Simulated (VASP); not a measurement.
# Relaxed cell of SnAs: a test of cutoff and mesh, part 2 of 2

How far does the relaxed cell of SnAs depend on cutoff and k mesh? The starting structure is a measured crystal structure from the Crystallography Open Database.

VASP 6.6.1.

Results so far: reference 23.26 Å³ an atom; a cutoff of 240 eV 23.08 Å³ an atom; a 4×4×4 mesh 23.20 Å³ an atom.

The database entry behind the starting cell differs from later determinations by our own check (an axis about 0.7 % short against later determinations), so it need not match the best structure at ambient conditions.

**5. Relaxation with a cutoff of 410 eV**

Level of this step: PBEsol; plane waves and PAW (Sn_d, As) (VASP).

Against step 2 the input has ENCUT = 410.

INCAR

```
SYSTEM = SnAs
PREC = Accurate
ENCUT = 410
EDIFF = 1E-06
NELM = 100
ISMEAR = 0
SIGMA = 0.03
LREAL = .FALSE.
ALGO = Normal
GGA = PS
LORBIT = 11
LWAVE = .FALSE.
LCHARG = .FALSE.
KPAR = 2
IBRION = 2
NSW = 50
ISIF = 3
EDIFFG = -0.01
```

POSCAR

```
SnAs
1.0
    0.0000000000      2.8405000000      2.8405000000
    2.8405000000      0.0000000000      2.8405000000
    2.8405000000      2.8405000000      0.0000000000
Sn As
1 1
Direct
    0.0000000000      0.0000000000      0.0000000000
    0.5000000000      0.5000000000      0.5000000000
```

KPOINTS

```
Automatic mesh
0
Gamma
6 6 6
0 0 0
```

Potentials, in the order of the species: Sn_d and As (PBE family, release 64).

On the command line:

```bash
mpirun -np 2 vasp_std
```

Output:

```text
[... set-up lines as in an earlier step ...]
 entering main loop
       N       E                     dE             d eps       ncg     rms          rms(c)
DAV:   1     0.105773134069E+03    0.10577E+03   -0.83881E+03   421   0.160E+03
DAV:   2    -0.173935711760E+01   -0.10751E+03   -0.10569E+03   426   0.345E+02
DAV:   3    -0.943639136177E+01   -0.76970E+01   -0.76577E+01   526   0.909E+01
DAV:   4    -0.959989094441E+01   -0.16350E+00   -0.16328E+00   507   0.143E+01
[...]
DAV:  10    -0.949612780875E+01   -0.63876E-06   -0.25491E-05   511   0.421E-02    0.274E-02
DAV:  11    -0.949612546674E+01    0.23420E-05   -0.11145E-05   559   0.415E-02    0.254E-03
DAV:  12    -0.949612534975E+01    0.11699E-06   -0.79442E-07   258   0.932E-03
   1 F= -.94961253E+01 E0= -.94957640E+01  d E =-.949613E+01
[...]
N       E                     dE             d eps       ncg     rms          rms(c)
DAV:   1    -0.957619582897E+01   -0.80070E-01   -0.18319E+00   506   0.264E+01    0.152E+00
[...]
DAV:   5    -0.949771936917E+01    0.17003E-03   -0.12880E-04   636   0.124E-01    0.153E-02
DAV:   6    -0.949771104592E+01    0.83233E-05   -0.34508E-05   531   0.117E-01    0.493E-03
DAV:   7    -0.949771032013E+01    0.72579E-06   -0.15435E-06   286   0.168E-02
   2 F= -.94977103E+01 E0= -.94973490E+01  d E =-.158497E-02
 trial-energy change:   -0.001585  1 .order   -0.001668   -0.007099    0.003764
 step:   0.6430(harm=  0.6535)  dis= 0.00000  next Energy=    -9.498386 (dE=-0.226E-02)
[...]
N       E                     dE             d eps       ncg     rms          rms(c)
DAV:   1    -0.950848019824E+01   -0.10769E-01   -0.22673E-01   506   0.894E+00    0.550E-01
DAV:   2    -0.950045741538E+01    0.80228E-02   -0.13876E-02   496   0.243E+00    0.247E-01
DAV:   3    -0.949848165141E+01    0.19758E-02   -0.58306E-03   525   0.143E+00    0.353E-02
DAV:   4    -0.949843550958E+01    0.46142E-04   -0.19660E-04   441   0.176E-01    0.173E-02
DAV:   5    -0.949841885001E+01    0.16660E-04   -0.15904E-05   604   0.420E-02    0.409E-03
DAV:   6    -0.949841874065E+01    0.10936E-06   -0.17589E-06   288   0.263E-02
   3 F= -.94984187E+01 E0= -.94980574E+01  d E =-.229339E-02
[...]
reached required accuracy - stopping structural energy minimisation
```

It took 8.6 s on 2 MPI ranks of Intel Xeon 6975P-C (Granite Rapids), shared host; peak memory 0.29 GiB.

From OUTCAR (step 5):

```text
  Total       -0.0042118     -0.0042118     -0.0042118      0.0000000      0.0000000     -0.0000000
  in kB       -0.1450938     -0.1450938     -0.1450938      0.0000000      0.0000000     -0.0000000
  external PRESSURE =      -0.1450938 kB  Pullay stress =       0.0000000 kB

 POSITION                                       TOTAL-FORCE (eV/Angst)
 -----------------------------------------------------------------------------------
      0.00000      0.00000      0.00000        -0.000000      0.000000     -0.000000
      2.85430      2.85430      2.85430         0.000000     -0.000000      0.000000
 -----------------------------------------------------------------------------------
    total drift:                               -0.000000      0.000000      0.000000

  FREE ENERGIE OF THE ION-ELECTRON SYSTEM (eV)
  ---------------------------------------------------
  free  energy   TOTEN  =        -9.4984187407 eV

  energy  without entropy=       -9.4976960171  energy(sigma->0) =       -9.49805738

[... 2 parts as in an earlier step ...]

[... 2 further parts left out ...]
[key lines of the parts left out:]
E-fermi :   6.7716
```

With a cutoff of 410 eV the cell ends at 23.254 Å³ an atom, -0.05 % from the reference.

**6. Relaxation with a 10×10×10 mesh**

Against step 2 the input has a 10×10×10 mesh.

INCAR: that of step 5 with these lines changed.

```diff
@@ -2,3 +2,3 @@
 PREC = Accurate
-ENCUT = 410
+ENCUT = 450
 EDIFF = 1E-06
```

POSCAR is that of step 5.

KPOINTS

```
Automatic mesh
0
Gamma
10 10 10
0 0 0
```

On the command line:

```bash
mpirun -np 2 vasp_std
```

Output:

```text
[... set-up lines as in an earlier step ...]
 entering main loop
       N       E                     dE             d eps       ncg     rms          rms(c)
DAV:   1     0.108654527702E+03    0.10865E+03   -0.86887E+03  1242   0.165E+03
DAV:   2    -0.121278129412E+01   -0.10987E+03   -0.10773E+03  1287   0.361E+02
DAV:   3    -0.946424382673E+01   -0.82515E+01   -0.81524E+01  1587   0.938E+01
DAV:   4    -0.964151181837E+01   -0.17727E+00   -0.17713E+00  1378   0.154E+01
[...]
DAV:  10    -0.952809854669E+01   -0.21202E-06   -0.23531E-05  1435   0.412E-02    0.288E-02
DAV:  11    -0.952809677721E+01    0.17695E-05   -0.82007E-06  1552   0.337E-02    0.519E-03
DAV:  12    -0.952809636174E+01    0.41547E-06   -0.73748E-07   711   0.102E-02
   1 F= -.95280964E+01 E0= -.95276571E+01  d E =-.952810E+01
[...]
N       E                     dE             d eps       ncg     rms          rms(c)
DAV:   1    -0.967373126871E+01   -0.14563E+00   -0.33747E+00  1547   0.362E+01    0.205E+00
[...]
DAV:   6    -0.953088563557E+01    0.18460E-04   -0.77669E-05  1527   0.176E-01    0.657E-03
DAV:   7    -0.953088439500E+01    0.12406E-05   -0.37785E-06  1272   0.245E-02    0.246E-03
DAV:   8    -0.953088445840E+01   -0.63407E-07   -0.31476E-07   671   0.587E-03
   2 F= -.95308845E+01 E0= -.95304623E+01  d E =-.278810E-02
 trial-energy change:   -0.002788  1 .order   -0.002941   -0.013022    0.007141
 step:   0.6353(harm=  0.6458)  dis= 0.00000  next Energy=    -9.532194 (dE=-0.410E-02)
[...]
N       E                     dE             d eps       ncg     rms          rms(c)
DAV:   1    -0.955138970190E+01   -0.20505E-01   -0.43190E-01  1552   0.123E+01    0.760E-01
DAV:   2    -0.953609626579E+01    0.15293E-01   -0.26603E-02  1477   0.335E+00    0.340E-01
DAV:   3    -0.953234170311E+01    0.37546E-02   -0.11102E-02  1531   0.197E+00    0.493E-02
DAV:   4    -0.953225394232E+01    0.87761E-04   -0.38853E-04  1342   0.249E-01    0.241E-02
DAV:   5    -0.953221935683E+01    0.34585E-04   -0.30742E-05  1818   0.587E-02    0.544E-03
DAV:   6    -0.953221888842E+01    0.46841E-06   -0.37637E-06  1302   0.367E-02
   3 F= -.95322189E+01 E0= -.95317916E+01  d E =-.412253E-02
[...]
reached required accuracy - stopping structural energy minimisation
```

Run time: 19 s. Hardware: 2 MPI ranks; peak memory 0.32 GiB.

From OUTCAR (step 6):

```text
  Total       -0.0046946     -0.0046946     -0.0046946     -0.0000000     -0.0000000      0.0000000
  in kB       -0.1609347     -0.1609347     -0.1609347     -0.0000000     -0.0000000      0.0000000
  external PRESSURE =      -0.1609347 kB  Pullay stress =       0.0000000 kB

 POSITION                                       TOTAL-FORCE (eV/Angst)
 -----------------------------------------------------------------------------------
      0.00000      0.00000      0.00000         0.000000      0.000000     -0.000000
      2.85897      2.85897      2.85897        -0.000000      0.000000      0.000000
 -----------------------------------------------------------------------------------
    total drift:                               -0.000000      0.000000      0.000000

  FREE ENERGIE OF THE ION-ELECTRON SYSTEM (eV)
  ---------------------------------------------------
  free  energy   TOTEN  =        -9.5322188884 eV

  energy  without entropy=       -9.5313643390  energy(sigma->0) =       -9.53179161

[... 1 part as in an earlier step ...]

[... 3 further parts left out ...]
[key lines of the parts left out:]
E-fermi :   7.0757
```

With a 10×10×10 mesh the cell ends at 23.368 Å³ an atom, +0.44 % from the reference.

**7. The runs compared**

| run | volume (Å³/atom) | change (%) | pressure left (GPa) | core minutes |
| --- | --- | --- | --- | --- |
| reference | 23.265 | - | -0.02 | 0.247 |
| a cutoff of 240 eV | 23.076 | -0.81 | -0.01 | 0.133 |
| a 4×4×4 mesh | 23.198 | -0.29 | -0.02 | 0.173 |
| a cutoff of 410 eV | 23.254 | -0.05 | -0.01 | 0.287 |
| a 10×10×10 mesh | 23.368 | 0.44 | -0.02 | 0.633 |

Core minutes are wall time times ranks, summed over the relaxations behind a row (those for a bulk modulus apart), on shared hosts.

**8. What came out**

* volume of the reference: 23.26 Å³/atom
* volume against the reference, a cutoff of 240 eV: -0.81 %
* volume against the reference, a 4×4×4 mesh: -0.29 %
* volume against the reference, a cutoff of 410 eV: -0.05 %
* volume against the reference, a 10×10×10 mesh: +0.44 %

In words: The volume moves most with a cutoff of 240 eV: -0.81 % against the reference (450 eV, 6×6×6 mesh). On finer settings it changes by +0.44 % with a 10×10×10 mesh. The relaxations stop with up to 0.02 GPa left, which at a bulk modulus of 50 GPa, to name a scale, is 0.04 % of the volume. A cell that shrinks at the lower cutoff is the usual mark of Pulay stress, the error that a plane-wave basis makes when it is kept while the volume changes. Further runs on this material are not shown.

[Lines on the potential files, build, host, timing and source positions are cut from VASP's logs without a mark.]

[Logs are printed without paths, hosts, clocks, repeated set-up lines and the standing remarks that a program may print on its own settings, such as how far it seeks lower states.]

[Hosts, paths, dates, database ids (printed as entryN), source tags and the programs' standing remarks are cut or masked in the printed files.]
